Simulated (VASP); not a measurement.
Wanted: the native input for a VASP 6.6.1 run.

- Task: md scan
- Functional: PBEsol
- Potentials or basis: VASP PAW PBE potentials, release 64 (K_sv, Cl)
- Cutoff: 390 eV
- k mesh: 6 × 6 × 6
- Occupations: gaussian, width 0.03 eV
- Spin: no spin polarisation
- Mode name: optical mode at Gamma along x
- Step ang: 0.01
- Start ang: -0.04
- Mode mass amu: 18.5924
- Ladder: scan
- Ladder role: tight
- Further INCAR settings: ALGO = Normal; EDIFF = 1e-08; ISYM = 0; IBRION = 0; POTIM = 1; NSW = 9

The structure of KCl lies in POSCAR:

```
KCl
1.0
    3.8391960000      0.0000000000      0.0000000000
    0.0000000000      3.8391960000      0.0000000000
    0.0000000000      0.0000000000      3.8391960000
K Cl
1 1
Direct
   -0.0049544814      0.0000000000      0.0000000000
    0.5054643667      0.5000000000      0.5000000000

    0.0047553063   0.0000000000   0.0000000000
   -0.0052446937   0.0000000000   0.0000000000
```

Measurements of this composition are mostly on another form, of space group No. 225.

The input as run:

INCAR

```
ALGO     = Normal         # electronic algorithm
EDIFF    = 1E-8           # SCF threshold, eV
ENCUT    = 390            # plane-wave cutoff, eV
GGA      = PS             # functional
IBRION   = 0              # ionic algorithm
ISMEAR   = 0              # smearing method
ISYM     = 0            
KPAR     = 2            
LASPH    = True           # aspherical terms in the spheres
LCHARG   = False          # write CHGCAR
LREAL    = False          # projectors in reciprocal space
LWAVE    = False          # write WAVECAR
NELMIN   = 4            
NSW      = 9              # ionic steps
POTIM    = 1              # step
PREC     = Accurate       # precision mode
SIGMA    = 0.03           # smearing width, eV
SMASS    = -2
```

KPOINTS

```
Automatic mesh
0
Gamma
  6 6 6
  0 0 0
```

Potentials or basis: VASP PAW PBE potentials, release 64 (K_sv, Cl).

Launch:

```sh
$ cat potpaw_PBE.64/K_sv/POTCAR potpaw_PBE.64/Cl/POTCAR > POTCAR
$ mpirun -np 2 vasp_std > vasp.out
```

Wall time 100 s on 2 MPI ranks on AMD EPYC 7R43 64-Core Processor (Zen 3), with other jobs on the host, peak memory 0.2 GiB a rank.
